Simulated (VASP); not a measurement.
# TiRh (P4/mmm) in VASP: a series of runs

TiRh is run at these levels: r2SCAN; tasks: single point, relaxation of cell and atoms.

Program: VASP 6.6.1. These are calculated values, not measurements. Logs are shortened: lines on timing, memory, paths and dates and some standing lists are left out, and cuts for length are marked.

### 1 The cell of the first run

Symmetry: P4/mmm, No. 123, tetragonal system. Conventional cell: a = 2.949 Å, b = 2.949 Å, c = 3.384 Å, α = 90.00°, β = 90.00°, γ = 90.00°. Ti (site symmetry 4/mmm) has 8 Rh at 2.69 Å and 6 Ti at 2.95 to 3.38 Å within 3.5 Å. Rh (site symmetry 4/mmm) has 8 Ti at 2.69 Å and 6 Rh at 2.95 to 3.38 Å within 3.5 Å.

### 2 Single point, r2SCAN

POSCAR reads:

```
TiRh
1.0
    2.9493932646      0.0000000000      0.0000000000
    0.0000000000      2.9493932646      0.0000000000
    0.0000000000      0.0000000000      3.3836685047
Ti Rh
1 1
Direct
    0.5000000000      0.5000000000      0.5000000000
    0.0000000000      0.0000000000      0.0000000000
```

INCAR.step1 reads:

```
SYSTEM = TiRh
ALGO = Normal
EDIFF = 1E-4
ENCUT = 520
GGA = PE
ISMEAR = -1
LASPH = .True.
LCHARG = .False.
LREAL = .False.
LWAVE = .True.
NBANDS = 20
NELM = 100
PREC = Accurate
SIGMA = 0.05
```

INCAR.step2 reads:

```
SYSTEM = TiRh
ALGO = Normal
EDIFF = 1E-6
ENCUT = 520
ISIF = 2
ISMEAR = -1
ISTART = 1
LASPH = .True.
LCHARG = .True.
LELF = .True.
LMIXTAU = .True.
LREAL = .False.
LVHAR = .True.
LWAVE = .False.
METAGGA = R2SCAN
NBANDS = 20
NELM = 100
PREC = Accurate
SIGMA = 0.05
```

KPOINTS reads:

```
k-points
0
Gamma
  14 14 12
  0 0 0
```

Potentials or basis: VASP PAW PBE potentials, release 64 (Ti_sv, Rh_pv).

Launch:

```sh
cat potpaw_PBE.64/Ti_sv/POTCAR potpaw_PBE.64/Rh_pv/POTCAR > POTCAR
cp INCAR.step1 INCAR
mpirun -np 1 vasp_std > vasp.out
cp INCAR.step2 INCAR
mpirun -np 1 vasp_std > vasp.out
```

OUTCAR:

```text
SYSTEM = TiRh
   EDIFF = 1E-6
   ENCUT = 520
   ISIF = 2
   ISMEAR = -1
   ISTART = 1
   LASPH = .True.
   LREAL = .False.
   METAGGA = R2SCAN
   NELM = 100
   PREC = Accurate

 ion  position               nearest neighbor table
   1  0.500  0.500  0.500-   2 2.69   2 2.69   2 2.69   2 2.69   2 2.69   2 2.69   2 2.69   2 2.69

   2  0.000  0.000  0.000-   1 2.69   1 2.69   1 2.69   1 2.69   1 2.69   1 2.69   1 2.69   1 2.69

  LATTYP: Found a simple tetragonal cell.
 ALAT       =     2.9493932646
 C/A-ratio  =     1.1472422296

  Lattice vectors:

 A1 = (   2.9493932646,   0.0000000000,   0.0000000000)
 A2 = (   0.0000000000,   2.9493932646,   0.0000000000)
 A3 = (   0.0000000000,   0.0000000000,   3.3836685047)

Analysis of symmetry for initial positions (statically):
=====================================================================
 Subroutine PRICEL returns:
 Original cell was already a primitive cell.

 Routine SETGRP: Setting up the symmetry group for a
 simple tetragonal supercell.

 Subroutine GETGRP returns: Found 16 space group operations
 (whereof 16 operations were pure point group operations)
 out of a pool of 16 trial point group operations.

The static configuration has the point symmetry D_4h.

Analysis of symmetry for dynamics (positions and initial velocities):
=====================================================================
 Subroutine PRICEL returns:
 Original cell was already a primitive cell.

 Routine SETGRP: Setting up the symmetry group for a
 simple tetragonal supercell.

 Subroutine GETGRP returns: Found 16 space group operations
 (whereof 16 operations were pure point group operations)
 out of a pool of 16 trial point group operations.

The dynamic configuration has the point symmetry D_4h.

 Subroutine INISYM returns: Found 16 space group operations
 (whereof 16 operations are pure point group operations),
 and found     1 'primitive' translations

----------------------------------------------------------------------------------------

                                     Primitive cell

  volume of cell :      29.4343

  direct lattice vectors                    reciprocal lattice vectors
     2.949393265  0.000000000  0.000000000     0.339052785  0.000000000  0.000000000
     0.000000000  2.949393265  0.000000000     0.000000000  0.339052785  0.000000000
     0.000000000  0.000000000  3.383668505     0.000000000  0.000000000  0.295537225

  length of vectors
     2.949393265  2.949393265  3.383668505     0.339052785  0.339052785  0.295537225

  position of ions in fractional coordinates (direct lattice)
     0.500000000  0.500000000  0.500000000
[... 77 lines left out ...]
   NELM   =    100;   NELMIN=  2; NELMDL=  0     # of ELM steps
   EDIFF  = 0.1E-05   stopping-criterion for ELM
   LREAL  =      F    real-space projection
   EDIFFG = 0.1E-04   stopping-criterion for IOM
   NSW    =      0    number of steps for IOM
   IBRION =     -1    ionic relax: 0-MD 1-quasi-New 2-CG
   NFREE  =      0    steps in history (QN), initial steepest desc. (CG)
   ISIF   =      2    stress and relaxation
   ISYM   =      2    0-nonsym 1-usesym 2-fastsym
   POTIM  = 0.5000    time-step for ionic-motion
   TEBEG  =    0.0;   TEEND  =   0.0 temperature during run
   PSTRESS=    0.0 pullay stress
   NELECT =      27.0000    total number of electrons
   NUPDOWN=      -1.0000    fix difference up-down
   EMIN   =  10.00;   EMAX   =-10.00  energy-range for DOS
   EFERMI =   0.00;   METHOD = LEGACY
   ISMEAR =    -1;   SIGMA  =   0.05  broadening in eV -4-tet -1-fermi 0-gaus
   EFERMI_NEDOS =   21; number of points for ismear=-14 and -15
   IALGO  =     38    algorithm
   IMIX   =      4    mixing-type and parameters
     AMIX     =   0.40;   BMIX     =  1.00
     AMIX_MAG =   1.60;   BMIX_MAG =  1.00
  volume/ion in A,a.u.               =      14.72        99.32
  Fermi-wavevector in a.u.,A,eV,Ry     =   1.590664  3.005918 34.425609  2.530211
  Thomas-Fermi vector in A             =   2.689324
   LORBIT       =      0    0 simple, 1 ext, 2 COOP (PROOUT), +10 PAW based schemes
   METAGGA = R2SCAN    functional components
   LHFCALC =     F    Hartree Fock is set to
   AEXX    =    0.0000 exact exchange contribution
   IVDW    =     0    specifies the selected vdW correction
   LEPSILON=     F    determine dielectric tensor
   LRPA    =     F    only Hartree local field effects (RPA)
 non-spin polarized calculation
  energy-cutoff  :      520.00
  volume of cell :       29.43
 maximum number of plane-waves:       813
 NGX is ok and might be reduce to    24
   NGX = 11   NGY = 11   NGZ = 13

 number of electron      27.0000002 magnetization

 Free energy of the ion-electron system (eV)
  ---------------------------------------------------
  ext. energy  EPLUGINS =         0.00000000
  ---------------------------------------------------
  free energy    TOTEN  =       -38.69380411 eV

  energy without entropy =      -38.67140796  energy(sigma->0) =      -38.68260603

 E-fermi :  10.9475     XC(G=0): -14.0534

 val. band max:       10.9470163510   @ k =   0.4286   0.1429   0.0833
 cond. band min:      10.9592592452   @ k =   0.4286   0.0714   0.2500
 fundamental gap:      0.0122428942
 Fermi energy:        10.9474706097

 k-point     1 :       0.0000    0.0000    0.0000
  band No.  band energies     occupation
      1     -48.9358      2.00000
      2     -37.3395      2.00000
      3     -37.2924      2.00000
      4     -37.2924      2.00000
      5     -24.0801      2.00000
      6     -23.9591      2.00000
[... 541 lines left out ...]
     19      16.5344      0.00000
     20      22.5291      0.00000

 [... further k-points ...]

------------------------ aborting loop because EDIFF is reached ----------------------------------------

  FORCE on cell =-STRESS in cart. coord.  units (eV):
  Direction    XX          YY          ZZ          XY          YZ          ZX
  --------------------------------------------------------------------------------------
  -------------------------------------------------------------------------------------
  Total        0.1556631      0.1556631      0.1776029      0.0000000      0.0000000      0.0000000
  in kB        8.4731172      8.4731172      9.6673500      0.0000000      0.0000000      0.0000000
  external PRESSURE =       8.8711948 kB  Pullay stress =       0.0000000 kB

 VOLUME and BASIS-vectors are now :
 -----------------------------------------------------------------------------
  energy-cutoff  :      520.00
  volume of cell :       29.43
      direct lattice vectors                 reciprocal lattice vectors
     2.949393265  0.000000000  0.000000000     0.339052785  0.000000000  0.000000000
     0.000000000  2.949393265  0.000000000     0.000000000  0.339052785  0.000000000
     0.000000000  0.000000000  3.383668505     0.000000000  0.000000000  0.295537225

 POSITION                                       TOTAL-FORCE (eV/Angst)
 -----------------------------------------------------------------------------------
      1.47470      1.47470      1.69183         0.000000      0.000000      0.000000
      0.00000      0.00000      0.00000         0.000000      0.000000      0.000000
 -----------------------------------------------------------------------------------
    total drift:                                0.000000      0.000000     -0.000000

  FREE ENERGIE OF THE ION-ELECTRON SYSTEM (eV)
  ---------------------------------------------------
  free  energy   TOTEN  =       -38.6938041096 eV

  energy  without entropy=      -38.6714079569  energy(sigma->0) =      -38.68260603
```

Wall time 6.1 min (1 thread of Intel Xeon Platinum 8259CL at 2.50GHz (Skylake/Cascade Lake), shared host); peak memory 0.27 GiB.

Results:

```yaml
Free_energy: -38.6938 eV
Pressure: 0.9 GPa
Band_gap_on_the_k_mesh: zero (an odd number of electrons rules out a gap without spin polarisation)
```

Stress tensor (GPa, compression positive):
```
0.85 0.00 0.00
0.00 0.85 0.00
0.00 0.00 0.97
```

Caveat: the PAW data sets were made with another functional, which shifts forces and pressure a little.

### 3 Relaxation of cell and atoms, r2SCAN

This run uses another cell than the first one, of 14.95 Å³/atom.

POSCAR reads:

```
TiRh
1.0
    2.9880000000      0.0000000000      0.0000000000
    0.0000000000      2.9880000000      0.0000000000
    0.0000000000      0.0000000000      3.3500000000
Ti Rh
1 1
Direct
    0.5000000000      0.5000000000      0.5000000000
    0.0000000000      0.0000000000      0.0000000000
```

INCAR.step1 reads:

```
SYSTEM = TiRh
PREC     = Accurate       ! precision mode
ENCUT    = 600            ! plane-wave cutoff, eV
ISMEAR   = -1             ! smearing method
SIGMA    = 0.05           ! smearing width, eV
LREAL    = .FALSE.        ! projectors in reciprocal space
LASPH    = .TRUE.         ! aspherical terms in the spheres
NELM     = 60             ! most SCF steps
GGA      = PE             ! functional
ALGO     = Normal         ! electronic algorithm
EDIFF    = 1E-4           ! SCF threshold, eV
LWAVE    = .TRUE.         ! write WAVECAR
LCHARG   = .FALSE.        ! write CHGCAR
```

INCAR.step2 reads:

```
SYSTEM = TiRh
PREC     = Accurate       ! precision mode
ENCUT    = 600            ! plane-wave cutoff, eV
EDIFF    = 1E-6           ! SCF threshold, eV
ISMEAR   = -1             ! smearing method
SIGMA    = 0.05           ! smearing width, eV
LREAL    = .FALSE.        ! projectors in reciprocal space
LASPH    = .TRUE.         ! aspherical terms in the spheres
NELM     = 60             ! most SCF steps
ALGO     = Normal         ! electronic algorithm
ISIF     = 3              ! what is computed and relaxed
LWAVE    = .FALSE.        ! write WAVECAR
LCHARG   = .FALSE.        ! write CHGCAR
METAGGA  = R2SCAN         ! meta-GGA
LMIXTAU  = .TRUE.       
IBRION   = 2              ! ionic algorithm
NSW      = 100            ! ionic steps
EDIFFG   = -0.002         ! ionic threshold
ISTART   = 1
```

KPOINTS reads:

```
regular mesh
0
G
  14 14 12
  0 0 0
```

Potentials or basis: VASP PAW PBE potentials, release 64 (Ti_sv, Rh_pv).

Launch:

```sh
cat potpaw_PBE.64/Ti_sv/POTCAR potpaw_PBE.64/Rh_pv/POTCAR > POTCAR
cp INCAR.step1 INCAR
mpirun -np 1 vasp_std > vasp.out
cp INCAR.step2 INCAR
mpirun -np 1 vasp_std > vasp.out
```

Run time: 90 min. Hardware: 1 thread of Oxide Virtual Turin-like, shared host; peak memory 0.27 GiB.

Results (log left out):

- Free energy: -38.6932 eV
- Relaxed volume: 14.78 Å³/atom
- Relaxed cell: a = 2.952 Å, b = 2.952 Å, c = 3.391 Å, α = 90.00°, β = 90.00°, γ = 90.00°
- Space group after relaxing (to 0.1 Å): P4/mmm (No. 123)
- Energy gained by relaxing: 2.5 meV/atom
- Ionic steps: 21
- Pressure after relaxing: 0.0 GPa
- Band gap on the k mesh: zero (an odd number of electrons rules out a gap without spin polarisation)

Step by step:
```
step  energy change (eV)  largest force (eV/Å)  pressure (GPa)  volume (Å³)
   1              0.0000                0.0000           -2.03        29.91
   2              0.0013                0.0000            3.40        29.10
   3             -0.0030                0.0000            0.31        29.52
   4             -0.0030                0.0000            0.16        29.54
   5             -0.0039                0.0000            0.10        29.55
   6             -0.0048                0.0000           -0.01        29.56
   7             -0.0036                0.0000           -0.10        29.57
   8             -0.0049                0.0000           -0.03        29.56
   9             -0.0049                0.0000           -0.05        29.56
  10             -0.0049                0.0000           -0.05        29.56
  11             -0.0049                0.0000            0.12        29.53
  12             -0.0049                0.0000           -0.02        29.55
  13             -0.0049                0.0000            0.05        29.55
  14             -0.0049                0.0000            0.03        29.55
  15             -0.0049                0.0000            0.02        29.55
  16             -0.0049                0.0000           -0.01        29.55
  17             -0.0050                0.0000           -0.07        29.55
  18             -0.0049                0.0000            0.03        29.55
  19             -0.0049                0.0000           -0.01        29.55
  20             -0.0049                0.0000            0.02        29.55
  21             -0.0050                0.0000            0.01        29.55
```

Final structure:
```yaml
crystal:
  lattice:
    - [2.95219, 0.00000, 0.00000]
    - [0.00000, 2.95219, 0.00000]
    - [0.00000, 0.00000, 3.39084]
  atoms:
    - { symbol: Ti, position: [0.50000, 0.50000, 0.50000] }
    - { symbol: Rh, position: [0.00000, 0.00000, 0.00000] }
```

Levels at points of the mesh, in eV from the Fermi level:
```tsv
k point	band 11	band 12	band 13	band 14	band 15	band 16
(0.00, 0.00, 0.00)	-2.62	-2.62	-1.80	0.29	1.41	2.70
(0.50, 0.00, 0.00)	-3.36	-2.61	-1.83	-0.88	-0.31	0.75
(0.50, 0.50, 0.00)	-4.52	-0.31	0.87	1.52	1.52	2.28
(0.00, 0.00, 0.50)	-2.39	-2.39	-1.44	-1.31	-0.72	0.92
(0.50, 0.00, 0.50)	-3.24	-1.56	0.25	0.43	0.45	0.77
(0.50, 0.50, 0.50)	-2.21	-1.62	-1.62	-1.12	-0.28	2.43
```

Caveat: the PAW data sets were made with another functional, which shifts forces and pressure a little.
